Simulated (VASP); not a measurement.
**CsPbCl3: phonons from a supercell**

Wanted: whether CsPbCl3 is dynamically stable, and its vibrational spectrum. The start is a cell from a database of measured crystal structures.

Main program and level: VASP 6.6.1; PBEsol; plane waves and PAW (Pb_d, Cs_sv, Cl).

Report form: the programs' logs are mostly left out.

## Step 1: The starting structure

Symmetry: Pm-3m, No. 221, cubic system. Conventional cell: a = 5.605 Å, b = 5.605 Å, c = 5.605 Å, α = 90.00°, β = 90.00°, γ = 90.00°. Pb has 6 Cl at 2.80 Å nearest. Nearest to Cs lie 12 Cl at 3.96 Å. Cl has 2 Pb at 2.80 Å and 4 Cs at 3.96 Å nearest. Farther neighbours and most contacts between anions are not listed.

Structure file:

```
Pb Cs Cl
1.0
     5.60500    0.00000    0.00000
     0.00000    5.60500    0.00000
     0.00000    0.00000    5.60500
Pb Cs Cl
1 1 3
Cartesian
  2.8025 2.8025 2.8025
  0.0000 0.0000 0.0000
  2.8025 0.0000 2.8025
  0.0000 2.8025 2.8025
  2.8025 2.8025 0.0000
```

## Step 2: Relax the host

Cell and atoms are relaxed first, so that later runs start from this functional's own cell.

Input file INCAR:

```
SYSTEM = CsPbCl3
PREC = Accurate
ENCUT = 350
EDIFF = 1E-06
NELM = 120
ISMEAR = 0
SIGMA = 0.05
LREAL = .FALSE.
ALGO = Normal
GGA = PS
NBANDS = 28
LORBIT = 11
LWAVE = .FALSE.
LCHARG = .FALSE.
KPAR = 4
LASPH = .TRUE.
IBRION = 2
NSW = 40
ISIF = 3
EDIFFG = -0.02
POTIM = 0.4
```

Input file POSCAR:

```
CsPbCl3
1.0
    5.6050000000      0.0000000000      0.0000000000
    0.0000000000      5.6050000000      0.0000000000
    0.0000000000      0.0000000000      5.6050000000
Pb Cs Cl
1 1 3
Direct
    0.5000000000      0.5000000000      0.5000000000
    0.0000000000      0.0000000000      0.0000000000
    0.5000000000      0.0000000000      0.5000000000
    0.0000000000      0.5000000000      0.5000000000
    0.5000000000      0.5000000000      0.0000000000
```

Input file KPOINTS:

```
Automatic mesh
0
Gamma
4 4 4
0 0 0
```

PAW data sets: Pb_d, Cs_sv and Cl (PBE family, release 64).

Launch:

```bash
$ mpirun -np 4 vasp_std
```

It took 17 s on 4 MPI ranks of AMD EPYC 7R43, shared host; peak memory 0.77 GiB.

The gap is read on the k-mesh alone, so it is an upper bound where the band edges lie off the mesh. The PAW data sets were made with PBE, which is usual practice but a small mismatch for other functionals. The run keeps the 48 symmetry operations of its start, so it cannot find a distortion of lower symmetry.

Relaxation path:

| step | energy less that of the first step (eV) | largest force (eV/Å) | pressure (GPa) | volume (Å³) |
| --- | --- | --- | --- | --- |
| 1 | 0.0000 | 0.0000 | 0.17 | 176.09 |
| 2 | -0.0006 | 0.0000 | 0.06 | 176.87 |

| conventional cell, symmetrised | before | after | change |
| --- | --- | --- | --- |
| a (Å) | 5.605 | 5.613 | +0.1 % |
| b (Å) | 5.605 | 5.613 | +0.1 % |
| c (Å) | 5.605 | 5.613 | +0.1 % |
| volume (Å³/atom) | 35.22 | 35.37 | +0.4 % |

The relaxed structure:

```
Pb Cs Cl
1.0
     5.61325    0.00000    0.00000
     0.00000    5.61325    0.00000
     0.00000    0.00000    5.61325
Pb Cs Cl
1 1 3
Direct
  0.50000 0.50000 0.50000
  0.00000 0.00000 0.00000
  0.50000 0.00000 0.50000
  0.00000 0.50000 0.50000
  0.50000 0.50000 0.00000
```

Numbers from this step:

| Quantity | Value |
| --- | --- |
| electronic cycles | 20 |
| electrons | 44 |
| free energy (TOTEN) | -18.36 eV |
| Fermi energy | 1.873 eV |
| pressure | 0.05626 GPa |
| metallic | no |
| gap on the k-mesh | 1.821 eV |
| least direct gap on the k-mesh | 1.821 eV |

The run ended after 2 ionic steps, 0.001 eV below its first step, once forces and stress met EDIFFG = -0.02.

## Step 3: Tight relaxation

Force constants are second derivatives, so residual forces and stress must first be far smaller than in an ordinary relaxation. Mesh or cutoff differ from the step before, as the input shows, which can move the cell too.

Input file INCAR:

```
SYSTEM = CsPbCl3
PREC = Accurate
ENCUT = 350
EDIFF = 1E-08
NELM = 120
ISMEAR = 0
SIGMA = 0.05
LREAL = .FALSE.
ALGO = Fast
GGA = PS
NBANDS = 28
LORBIT = 11
LWAVE = .FALSE.
LCHARG = .FALSE.
KPAR = 4
LASPH = .TRUE.
IBRION = 1
NSW = 30
ISIF = 3
EDIFFG = -0.002
POTIM = 0.4
```

Changes to POSCAR since step 2:

```diff
@@ -2,5 +2,5 @@
 1.0
-    5.6050000000      0.0000000000      0.0000000000
-    0.0000000000      5.6050000000      0.0000000000
-    0.0000000000      0.0000000000      5.6050000000
+    5.6132470442      0.0000000000      0.0000000000
+    0.0000000000      5.6132470442      0.0000000000
+    0.0000000000      0.0000000000      5.6132470442
 Pb Cs Cl
```

Input file KPOINTS:

```
Automatic mesh
0
Gamma
5 5 5
0 0 0
```

Launch:

```bash
$ mpirun -np 4 vasp_std
```

Run time: 32 s. Hardware: 4 MPI ranks; peak memory 0.78 GiB.

Little changed from the start: no atom moved by 0.005 Å and no cell edge by 0.1 %.

Numbers from this step:

```yaml
electronic_cycles: 38
free_energy_toten: -18.39 eV
fermi_energy: 1.333 eV
pressure: 7.21e-5 GPa
gap_on_the_k_mesh: 2.865 eV
least_direct_gap_on_the_k_mesh: 2.865 eV
```

The run ended after 3 ionic steps, 0.000 eV below its first step, once forces and stress met EDIFFG = -0.002.

## Step 4: Born charges and dielectric tensor

In a polar insulator long-range dipole fields split longitudinal from transverse optical modes; these two tensors supply that term.

Input file INCAR:

```
SYSTEM = CsPbCl3
PREC = Accurate
ENCUT = 350
EDIFF = 1E-08
NELM = 120
ISMEAR = 0
SIGMA = 0.05
LREAL = .FALSE.
ALGO = Normal
GGA = PS
NBANDS = 28
LWAVE = .FALSE.
LCHARG = .FALSE.
KPAR = 4
LASPH = .TRUE.
LEPSILON = .TRUE.
```

Changes to POSCAR since step 3:

```diff
@@ -2,5 +2,5 @@
 1.0
-    5.6132470442      0.0000000000      0.0000000000
-    0.0000000000      5.6132470442      0.0000000000
-    0.0000000000      0.0000000000      5.6132470442
+    5.6081387904      0.0000000000      0.0000000000
+    0.0000000000      5.6081387904      0.0000000000
+    0.0000000000      0.0000000000      5.6081387904
 Pb Cs Cl
```

KPOINTS is that of step 3.

Launch:

```bash
$ mpirun -np 4 vasp_std
```

It took 3.3 min on 4 MPI ranks; peak memory 1.1 GiB.

Energies printed during the response cycles are not total energies of the cell.

Numbers from this step:

```yaml
fermi_energy: 1.340 eV
pressure: -0.001269 GPa
```

Electronic dielectric tensor with local fields:

```
3.76 0.00 0.00
0.00 3.76 0.00
0.00 0.00 3.76
```

Born effective charge (e), principal values of the symmetric part by kind of site:

| atom | atoms with these values | low | middle | high | mean |
| --- | --- | --- | --- | --- | --- |
| Pb1 | 1 | 3.93 | 3.93 | 3.93 | 3.93 |
| Cs2 | 1 | 1.27 | 1.27 | 1.27 | 1.27 |
| Cl3 | 3 | -3.60 | -0.81 | -0.81 | -1.74 |

In full for Cl3:

```
-0.81  0.00  0.00
 0.00 -3.60  0.00
 0.00  0.00 -0.81
```

## Step 5: Force constants in the supercell

System of this step: CsPbCl3. The structure is cubic, space group Pm-3m (No. 221). Conventional cell: a = 5.608 Å, b = 5.608 Å, c = 5.608 Å, α = 90.00°, β = 90.00°, γ = 90.00°. Nearest to Pb lie 6 Cl at 2.80 Å. Cs has 12 Cl at 3.97 Å nearest. Cl has 2 Pb at 2.80 Å and 4 Cs at 3.97 Å nearest. Farther neighbours and most contacts between anions are not listed.

Each independent atom is moved by 0.015 Å both ways; the forces give the force constants out to half the supercell.

Input file INCAR:

```
SYSTEM = CsPbCl3
PREC = Accurate
ENCUT = 350
EDIFF = 1E-07
NELM = 120
ISMEAR = 0
SIGMA = 0.05
LREAL = Auto
ALGO = Fast
GGA = PS
NBANDS = 204
LWAVE = .FALSE.
LCHARG = .FALSE.
KPAR = 4
LASPH = .TRUE.
IBRION = 6
NSW = 1
NFREE = 2
POTIM = 0.015
ISIF = 0
ADDGRID = .TRUE.
```

Input file POSCAR:

```
CsPbCl3
1.0
   11.2162775808      0.0000000000      0.0000000000
    0.0000000000     11.2162775808      0.0000000000
    0.0000000000      0.0000000000     11.2162775808
Pb Cs Cl
8 8 24
Direct
    0.2500000000      0.2500000000      0.2500000000
    0.2500000000      0.2500000000      0.7500000000
    0.2500000000      0.7500000000      0.2500000000
    0.2500000000      0.7500000000      0.7500000000
    0.7500000000      0.2500000000      0.2500000000
    0.7500000000      0.2500000000      0.7500000000
    0.7500000000      0.7500000000      0.2500000000
    0.7500000000      0.7500000000      0.7500000000
    0.0000000000      0.0000000000      0.0000000000
    0.0000000000      0.0000000000      0.5000000000
    0.0000000000      0.5000000000      0.0000000000
    0.0000000000      0.5000000000      0.5000000000
    0.5000000000      0.0000000000      0.0000000000
    0.5000000000      0.0000000000      0.5000000000
    0.5000000000      0.5000000000      0.0000000000
    0.5000000000      0.5000000000      0.5000000000
    0.2500000000      0.0000000000      0.2500000000
    0.2500000000      0.0000000000      0.7500000000
    0.2500000000      0.5000000000      0.2500000000
    0.2500000000      0.5000000000      0.7500000000
    0.7500000000      0.0000000000      0.2500000000
    0.7500000000      0.0000000000      0.7500000000
    0.7500000000      0.5000000000      0.2500000000
    0.7500000000      0.5000000000      0.7500000000
    0.0000000000      0.2500000000      0.2500000000
    0.0000000000      0.2500000000      0.7500000000
    0.0000000000      0.7500000000      0.2500000000
    0.0000000000      0.7500000000      0.7500000000
    0.5000000000      0.2500000000      0.2500000000
    0.5000000000      0.2500000000      0.7500000000
    0.5000000000      0.7500000000      0.2500000000
    0.5000000000      0.7500000000      0.7500000000
    0.2500000000      0.2500000000      0.0000000000
    0.2500000000      0.2500000000      0.5000000000
    0.2500000000      0.7500000000      0.0000000000
    0.2500000000      0.7500000000      0.5000000000
    0.7500000000      0.2500000000      0.0000000000
    0.7500000000      0.2500000000      0.5000000000
    0.7500000000      0.7500000000      0.0000000000
    0.7500000000      0.7500000000      0.5000000000
```

Input file KPOINTS:

```
Automatic mesh
0
Gamma
2 2 2
0 0 0
```

Launch:

```bash
$ mpirun -np 4 vasp_std
```

Wall time 47 min (4 MPI ranks); peak memory 8.5 GiB.

The last energy, forces, stress and levels in OUTCAR belong to the last displaced cell, not to the cell of POSCAR.

This step gave:

```
electrons          : 352
lowest frequency   : -48.10 cm⁻¹
highest frequency  : 267.3 cm⁻¹
dynamically stable : no
```

With the long-range dipole term. The phonon branches at the labelled points (cm⁻¹):

| point | branch 1 | branch 2 | branch 3 | branch 4 | branch 12 | branch 13 | branch 14 | branch 15 |
| --- | --- | --- | --- | --- | --- | --- | --- | --- |
| Γ | -30 | -30 | -9 | -9 | 48 | 136 | 136 | 231 |
| 0.53 of the way | -25 | -25 | -4 | -4 | 88 | 136 | 136 | 242 |
| X | -18 | -18 | -10 | -10 | 109 | 136 | 136 | 252 |
| 0.53 of the way | -40 | -23 | -21 | -14 | 106 | 136 | 194 | 253 |
| M | -47 | -29 | -29 | -8 | 103 | 136 | 223 | 261 |
| 0.47 of the way | -36 | -23 | -19 | -9 | 89 | 136 | 183 | 239 |
| Γ | -30 | -30 | -9 | -9 | 48 | 136 | 136 | 231 |
| 0.47 of the way | -33 | -33 | -29 | -6 | 84 | 175 | 175 | 235 |
| R | -48 | -48 | -48 | -18 | 100 | 223 | 223 | 267 |
| 0.53 of the way | -38 | -36 | -29 | -17 | 105 | 177 | 190 | 253 |
| X | -18 | -18 | -10 | -10 | 109 | 136 | 136 | 252 |
| jump to M | -47 | -29 | -29 | -8 | 103 | 136 | 223 | 261 |
| 0.47 of the way | -48 | -37 | -37 | -14 | 102 | 183 | 223 | 261 |
| R | -48 | -48 | -48 | -18 | 100 | 223 | 223 | 267 |

The phonon density of states has structure finer than the step of the table below, so its rows give means over 10 cm⁻¹, whole bins alone (the curve runs from -74.2 to 293 cm⁻¹). Peaks (cm⁻¹: height): -26.2: 0.130, -15.5: 0.140, 17.8: 0.0931, 44.5: 0.128, 56.5: 0.120, 72.5: 0.110, 100.5: 0.0877.

Phonon density of states against frequency; means over each step:

| frequency (cm⁻¹) | phonon density of states (states/cm⁻¹/cell) |
| --- | --- |
| -60 | 2.7e-5 |
| -50 | 0.0196 |
| -40 | 0.0704 |
| -30 | 0.112 |
| -20 | 0.119 |
| -10 | 0.0868 |
| 0 | 0.0216 |
| 10 | 0.0581 |
| 20 | 0.0810 |
| 30 | 0.0781 |
| 40 | 0.0963 |
| 50 | 0.0942 |
| 60 | 0.0946 |
| 70 | 0.0844 |
| 80 | 0.0446 |
| 90 | 0.0470 |
| 100 | 0.0737 |
| 110 | 0.0184 |
| 120 | 1.9e-5 |
| 130 | 0.00735 |
| 140 | 0.0431 |
| 150 | 0.0349 |
| 160 | 0.0122 |
| 170 | 0.0190 |
| 180 | 0.0205 |
| 190 | 0.0101 |
| 200 | 0.0221 |
| 210 | 0.0147 |
| 220 | 0.0152 |
| 230 | 0.0111 |
| 240 | 0.0237 |
| 250 | 0.0442 |
| 260 | 0.0208 |
| 270 | 0.00106 |
| 280 | 1.6e-7 |

## Step 6: Summary of results

| Item | Value |
| --- | --- |
| highest frequency | 267 cm⁻¹ |
| lowest frequency | -48.1 cm⁻¹ |

What this shows: The spectrum reaches 267 cm⁻¹, and its lowest point lies at -48 cm⁻¹. Imaginary modes (printed as negative) make the structure unstable in the harmonic picture at these settings. Where their wave vectors fit the supercell they are computed directly; elsewhere they may come from the interpolation. Frequencies between the wave vectors that fit the supercell are interpolated.

[Lines on the potential files, build, host, timing and source positions are cut from VASP's logs without a mark.]

[Logs are printed without paths, hosts, clocks, repeated set-up lines and the standing remarks that a program may print on its own settings, such as how far it seeks lower states.]

[Hosts, paths, dates, database ids (printed as entryN), source tags and the programs' standing remarks are cut or masked in the printed files.]

[Runs that stopped without an error message from VASP are left out.]
